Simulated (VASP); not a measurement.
# Ca3P2 (P6/mmm) in VASP: single point with PBE

Aim: the single point of Ca3P2 with PBE.

All numbers are computed with VASP 6.6.1; they aren't measurements. Logs are shortened: lines on timing, memory, paths and dates and some standing lists are left out, and cuts for length are marked.

### 1 The cell of the first run

The structure is hexagonal, space group P6/mmm (No. 191). The conventional cell has a = 7.478 Å, b = 7.478 Å, c = 3.829 Å, α = 90.00°, β = 90.00°, γ = 120.00°. Within 3.9 Å of Ca (site symmetry mmm) lie 4 P at 2.89 Å and 6 Ca at 3.74 to 3.83 Å. P (site symmetry -6m2) has 6 Ca at 2.89 Å and 2 P at 3.83 Å within 3.9 Å.

### 2 Single point, PBE

Contents of POSCAR:

```
Ca3P2
1.0
    7.4776701963      0.0000000000      0.0000000000
   -3.7388350981      6.4758523511      0.0000000000
    0.0000000000      0.0000000000      3.8291447813
Ca P
3 2
Direct
    0.5000000000      0.5000000000      0.0000000000
    0.0000000000      0.5000000000      0.0000000000
    0.5000000000      0.0000000000      0.0000000000
    0.3333333333      0.6666666667      0.5000000000
    0.6666666667      0.3333333333      0.5000000000
```

Contents of INCAR.step1:

```
SYSTEM = Ca3P2
ALGO = Normal
EDIFF = 1E-7
ENCUT = 520
GGA = PE
ISIF = 2
ISMEAR = 0
LASPH = .True.
LCHARG = .True.
LREAL = .False.
LWAVE = .False.
NBANDS = 28
NELM = 100
PREC = Accurate
SIGMA = 0.1
```

Contents of KPOINTS.step1:

```
k-points
0
Gamma
  6 6 10
  0 0 0
```

Contents of INCAR.step2:

```
SYSTEM = Ca3P2
ALGO = Normal
EDIFF = 1E-7
ENCUT = 520
GGA = PE
ICHARG = 11
ISIF = 2
ISMEAR = -5
LASPH = .True.
LCHARG = .False.
LORBIT = 10
LREAL = .False.
LWAVE = .False.
NBANDS = 28
NEDOS = 2001
NELM = 100
PREC = Accurate
SIGMA = 0.1
```

Contents of KPOINTS.step2:

```
k-points
0
Gamma
  9 9 15
  0 0 0
```

Potentials or basis: VASP PAW PBE potentials, release 64 (Ca_sv, P).

On the command line:

```bash
$ cat potpaw_PBE.64/Ca_sv/POTCAR potpaw_PBE.64/P/POTCAR > POTCAR
$ cp INCAR.step1 INCAR
$ cp KPOINTS.step1 KPOINTS
$ mpirun -np 1 vasp_std > vasp.out
$ cp INCAR.step2 INCAR
$ cp KPOINTS.step2 KPOINTS
$ mpirun -np 1 vasp_std > vasp.out
```

OUTCAR:

```text
SYSTEM = Ca3P2
   EDIFF = 1E-7
   ENCUT = 520
   GGA = PE
   ICHARG = 11
   ISIF = 2
   ISMEAR = -5
   LASPH = .True.
   LORBIT = 10
   LREAL = .False.
   NELM = 100
   PREC = Accurate

 ion  position               nearest neighbor table
   1  0.500  0.500  0.000-   4 2.89   5 2.89   4 2.89   5 2.89
   2  0.000  0.500  0.000-   4 2.89   5 2.89   4 2.89   5 2.89
   3  0.500  0.000  0.000-   4 2.89   5 2.89   4 2.89   5 2.89
   4  0.333  0.667  0.500-   3 2.89   3 2.89   2 2.89   2 2.89   1 2.89   1 2.89
   5  0.667  0.333  0.500-   3 2.89   3 2.89   2 2.89   2 2.89   1 2.89   1 2.89

  LATTYP: Found a hexagonal cell.
 ALAT       =     7.4776701963
 C/A-ratio  =     0.5120772488

  Lattice vectors:

 A1 = (   7.4776701963,   0.0000000000,   0.0000000000)
 A2 = (  -3.7388350981,   6.4758523511,   0.0000000000)
 A3 = (   0.0000000000,   0.0000000000,   3.8291447813)

Analysis of symmetry for initial positions (statically):
=====================================================================
 Subroutine PRICEL returns:
 Original cell was already a primitive cell.

 Routine SETGRP: Setting up the symmetry group for a
 hexagonal supercell.

 Subroutine GETGRP returns: Found 24 space group operations
 (whereof 24 operations were pure point group operations)
 out of a pool of 24 trial point group operations.

The static configuration has the point symmetry D_6h.

Analysis of symmetry for dynamics (positions and initial velocities):
=====================================================================
 Subroutine PRICEL returns:
 Original cell was already a primitive cell.

 Routine SETGRP: Setting up the symmetry group for a
 hexagonal supercell.

 Subroutine GETGRP returns: Found 24 space group operations
 (whereof 24 operations were pure point group operations)
 out of a pool of 24 trial point group operations.

The dynamic configuration has the point symmetry D_6h.

 Subroutine INISYM returns: Found 24 space group operations
 (whereof 24 operations are pure point group operations),
 and found     1 'primitive' translations

----------------------------------------------------------------------------------------

                                     Primitive cell

  volume of cell :     185.4236

  direct lattice vectors                    reciprocal lattice vectors
     7.477670196  0.000000000  0.000000000     0.133731493  0.077209914  0.000000000
    -3.738835098  6.475852351  0.000000000     0.000000000  0.154419827  0.000000000
     0.000000000  0.000000000  3.829144781     0.000000000  0.000000000  0.261154920

  length of vectors
     7.477670196  7.477670196  3.829144781     0.154419827  0.154419827  0.261154920

  position of ions in fractional coordinates (direct lattice)
     0.500000000  0.500000000  0.000000000
     1.000000000  0.500000000  0.000000000
     0.500000000  0.000000000  0.000000000
     0.333333333  0.666666667  0.500000000
     0.666666667  0.333333333  0.500000000

  ion indices of the primitive-cell ions
   primitive index   ion index
                 1           1
                 2           2
                 3           3
                 4           4
                 5           5

----------------------------------------------------------------------------------------

 KPOINTS: k-points

Automatic generation of k-mesh.
 Grid dimensions read from file:
 generate k-points for:    9    9   15

 Generating k-lattice:

  Cartesian coordinates                     Fractional coordinates (reciprocal lattice)
     0.014859055  0.008578879  0.000000000     0.111111111 -0.000000000  0.000000000
     0.000000000  0.017157759  0.000000000     0.000000000  0.111111111  0.000000000
     0.000000000  0.000000000  0.017410328     0.000000000  0.000000000  0.066666667

  Length of vectors
     0.017157759  0.017157759  0.017410328

  Shift w.r.t. Gamma in fractional coordinates (k-lattice)
     0.000000000  0.000000000  0.000000000

 TETIRR: Found   1191 inequivalent tetrahedra from     7290

 Subroutine IBZKPT returns following result:
 ===========================================

 Found     96 irreducible k-points:

 Following reciprocal coordinates:
            Coordinates               Weight
  0.000000  0.000000  0.000000      1.000000
  0.111111  0.000000  0.000000      6.000000
  0.222222 -0.000000  0.000000      6.000000
  0.333333  0.000000  0.000000      6.000000
  0.444444 -0.000000  0.000000      6.000000
  0.111111  0.111111  0.000000      6.000000
[... 16 lines left out ...]
  0.333333  0.222222  0.066667     24.000000
  0.333333  0.333333  0.066667      4.000000
 [... further k-points ...]
   k-points           NKPTS =     96   k-points in BZ     NKDIM =     96   number of bands    NBANDS=     28
   number of dos      NEDOS =   2001   number of ions     NIONS =      5
   total plane-waves  NPLWV =  87808
   dimension x,y,z NGX =    56 NGY =   56 NGZ =   28
   dimension x,y,z NGXF=   112 NGYF=  112 NGZF=   56
   ions per type =               3   2
   NGX,Y,Z   is equivalent  to a cutoff of  12.45, 12.45, 12.16 a.u.
   NGXF,Y,Z  is equivalent  to a cutoff of  24.90, 24.90, 24.31 a.u.
 SYSTEM =  Ca3P2
   PREC   = accura    normal or accurate (medium, high low for compatibility)
   ISTART =      0    job   : 0-new  1-cont  2-samecut
   ICHARG =     11    charge: 1-file 2-atom 10-const
   ISPIN  =      1    spin polarized calculation?
   LNONCOLLINEAR =      F non collinear calculations
   LSORBIT =      F    spin-orbit coupling
   LASPH  =      T    aspherical Exc in radial PAW
   ENCUT  =  520.0 eV  38.22 Ry    6.18 a.u.  13.90 13.90  7.12*2*pi/ulx,y,z
   NELM   =    100;   NELMIN=  2; NELMDL=  0     # of ELM steps
   EDIFF  = 0.1E-06   stopping-criterion for ELM
   LREAL  =      F    real-space projection
   EDIFFG = 0.1E-05   stopping-criterion for IOM
   NSW    =      0    number of steps for IOM
   IBRION =     -1    ionic relax: 0-MD 1-quasi-New 2-CG
   NFREE  =      0    steps in history (QN), initial steepest desc. (CG)
   ISIF   =      2    stress and relaxation
   ISYM   =      2    0-nonsym 1-usesym 2-fastsym
   POTIM  = 0.5000    time-step for ionic-motion
   TEBEG  =    0.0;   TEEND  =   0.0 temperature during run
   PSTRESS=    0.0 pullay stress
   NELECT =      40.0000    total number of electrons
   NUPDOWN=      -1.0000    fix difference up-down
   EMIN   =  10.00;   EMAX   =-10.00  energy-range for DOS
   EFERMI =   0.00;   METHOD = LEGACY
   ISMEAR =    -5;   SIGMA  =   0.10  broadening in eV -4-tet -1-fermi 0-gaus
   EFERMI_NEDOS =   21; number of points for ismear=-14 and -15
   IALGO  =     38    algorithm
   IMIX   =      4    mixing-type and parameters
     AMIX     =   0.40;   BMIX     =  1.00
     AMIX_MAG =   1.60;   BMIX_MAG =  1.00
  volume/ion in A,a.u.               =      37.08       250.26
  Fermi-wavevector in a.u.,A,eV,Ry     =   0.981838  1.855405 13.116095  0.964006
  Thomas-Fermi vector in A             =   2.112875
   LORBIT       =     10    0 simple, 1 ext, 2 COOP (PROOUT), +10 PAW based schemes
   GGA     = PE    functional components
   LHFCALC =     F    Hartree Fock is set to
   AEXX    =    0.0000 exact exchange contribution
   IVDW    =     0    specifies the selected vdW correction
   LEPSILON=     F    determine dielectric tensor
   LRPA    =     F    only Hartree local field effects (RPA)
 non-spin polarized calculation
 Fermi weights with tetrahedron method with Bloechl corrections
  energy-cutoff  :      520.00
  volume of cell :      185.42
 maximum number of plane-waves:      5028
 NGX is ok and might be reduce to    56

 number of electron      40.0000015 magnetization

 Free energy of the ion-electron system (eV)
  ---------------------------------------------------
  ext. energy  EPLUGINS =         0.00000000
  ---------------------------------------------------
  free energy    TOTEN  =       -21.13759647 eV

  energy without entropy =      -21.13759647  energy(sigma->0) =      -21.13759647

 E-fermi :   1.8425     XC(G=0):  -7.1255

 val. band max:        1.8963898250   @ k =   0.2222   0.1111   0.0000
 cond. band min:       1.7844068839   @ k =   0.1111   0.0000   0.0667
 fundamental gap:     -0.1119829411
 Fermi energy:         1.8425266602

 k-point     1 :       0.0000    0.0000    0.0000
  band No.  band energies     occupation
      1     -39.1502      2.00000
      2     -39.1364      2.00000
      3     -39.1364      2.00000
      4     -20.4040      2.00000
      5     -20.4039      2.00000
      6     -20.3412      2.00000
[... 20 lines left out ...]
     27       5.2395      0.00000
     28       5.2649      0.00000

 k-point     2 :       0.1111    0.0000    0.0000
  band No.  band energies     occupation
      1     -39.1498      2.00000
      2     -39.1368      2.00000
      3     -39.1364      2.00000
      4     -20.4037      2.00000
      5     -20.4021      2.00000
      6     -20.3427      2.00000
[... 20 lines left out ...]
     27       5.2764      0.00000
     28       5.3148      0.00000

 k-point     3 :       0.2222   -0.0000    0.0000
  band No.  band energies     occupation
      1     -39.1487      2.00000
      2     -39.1378      2.00000
      3     -39.1364      2.00000
      4     -20.4030      2.00000
      5     -20.3968      2.00000
      6     -20.3473      2.00000
[... 20 lines left out ...]
     27       5.2803      0.00000
     28       5.3534      0.00000

 k-point     4 :       0.3333    0.0000    0.0000
  band No.  band energies     occupation
      1     -39.1472      2.00000
      2     -39.1393      2.00000
      3     -39.1364      2.00000
      4     -20.4023      2.00000
      5     -20.3891      2.00000
      6     -20.3540      2.00000
[... 20 lines left out ...]
     27       5.1770      0.00000
     28       5.4701      0.00000

 k-point     5 :       0.4444   -0.0000    0.0000
  band No.  band energies     occupation
      1     -39.1458      2.00000
      2     -39.1408      2.00000
      3     -39.1364      2.00000
      4     -20.4018      2.00000
      5     -20.3817      2.00000
      6     -20.3609      2.00000
[... 20 lines left out ...]
     27       5.3198      0.00000
     28       5.5317      0.00000

 k-point     6 :       0.1111    0.1111    0.0000
  band No.  band energies     occupation
      1     -39.1491      2.00000
      2     -39.1375      2.00000
      3     -39.1364      2.00000
      4     -20.4031      2.00000
      5     -20.3986      2.00000
      6     -20.3458      2.00000
[... 463 lines left out ...]
      5     -20.3791      2.00000
      6     -20.3631      2.00000
[... 20 lines left out ...]
     27       5.2834      0.00000
     28       5.4047      0.00000

 k-point    22 :       0.2222    0.2222    0.0667
  band No.  band energies     occupation
      1     -39.1461      2.00000
      2     -39.1399      2.00000
      3     -39.1361      2.00000
      4     -20.4006      2.00000
      5     -20.3853      2.00000
      6     -20.3576      2.00000
[... 20 lines left out ...]
     27       5.1880      0.00000
     28       5.4236      0.00000

 k-point    23 :       0.3333    0.2222    0.0667
  band No.  band energies     occupation
      1     -39.1445      2.00000
      2     -39.1415      2.00000
      3     -39.1361      2.00000
      4     -20.3998      2.00000
      5     -20.3782      2.00000
      6     -20.3647      2.00000
[... 20 lines left out ...]
     27       5.2028      0.00000
     28       5.4526      0.00000

 k-point    24 :       0.3333    0.3333    0.0667
  band No.  band energies     occupation
      1     -39.1430      2.00000
      2     -39.1430      2.00000
      3     -39.1361      2.00000
      4     -20.3992      2.00000
      5     -20.3716      2.00000
      6     -20.3716      2.00000
[... 20 lines left out ...]
     27       5.2728      0.00000
     28       5.5673      0.00000

 [... further k-points ...]
[... 5 lines left out ...]
  --------------------------------------------------------------------------------------
  -------------------------------------------------------------------------------------
  Total        0.2738226      0.2738226      0.2999371      0.0000000     -0.0000000      0.0000000
  in kB        2.3660003      2.3660003      2.5916462      0.0000000     -0.0000000      0.0000000
  external PRESSURE =       2.4412156 kB  Pullay stress =       0.0000000 kB

 VOLUME and BASIS-vectors are now :
 -----------------------------------------------------------------------------
  energy-cutoff  :      520.00
  volume of cell :      185.42
      direct lattice vectors                 reciprocal lattice vectors
     7.477670196  0.000000000  0.000000000     0.133731493  0.077209914  0.000000000
    -3.738835098  6.475852351  0.000000000     0.000000000  0.154419827  0.000000000
     0.000000000  0.000000000  3.829144781     0.000000000  0.000000000  0.261154920

 POSITION                                       TOTAL-FORCE (eV/Angst)
 -----------------------------------------------------------------------------------
      1.86942      3.23793      0.00000        -0.000000      0.000000      0.000000
     -1.86942      3.23793      0.00000        -0.000000      0.000000      0.000000
      3.73884      0.00000      0.00000        -0.000000      0.000000      0.000000
     -0.00000      4.31723      1.91457         0.000000     -0.000000     -0.000000
      3.73884      2.15862      1.91457        -0.000000      0.000000      0.000000
 -----------------------------------------------------------------------------------
    total drift:                               -0.000000      0.000000      0.000000

  FREE ENERGIE OF THE ION-ELECTRON SYSTEM (eV)
  ---------------------------------------------------
  free  energy   TOTEN  =       -21.1375964733 eV

  energy  without entropy=      -21.1375964733  energy(sigma->0) =      -21.13759647

 total charge

# of ion       s       p       d       tot
------------------------------------------
    1        2.046   5.851   0.246   8.143
    2        2.046   5.851   0.246   8.143
    3        2.046   5.851   0.246   8.143
    4        1.026   1.513   0.000   2.539
    5        1.026   1.513   0.000   2.539
--------------------------------------------------
tot          8.190  20.580   0.739  29.508
```

It took 5.7 min on 1 thread of AMD EPYC 9R45 (Zen 5), shared host; peak memory 0.52 GiB.

What came out:

* Valence electrons inside the program's atomic spheres: Ca 8.14; P 2.54

Levels at points of the mesh, in eV from the Fermi level:
| k point | band 16 | band 17 | band 18 | band 19 | band 20 | band 21 | band 22 | band 23 | band 24 | band 25 |
| --- | --- | --- | --- | --- | --- | --- | --- | --- | --- | --- |
| (0.00, 0.00, 0.00) | -2.72 | -1.17 | -1.17 | -0.90 | -0.33 | 0.35 | 1.28 | 1.93 | 1.93 | 3.14 |
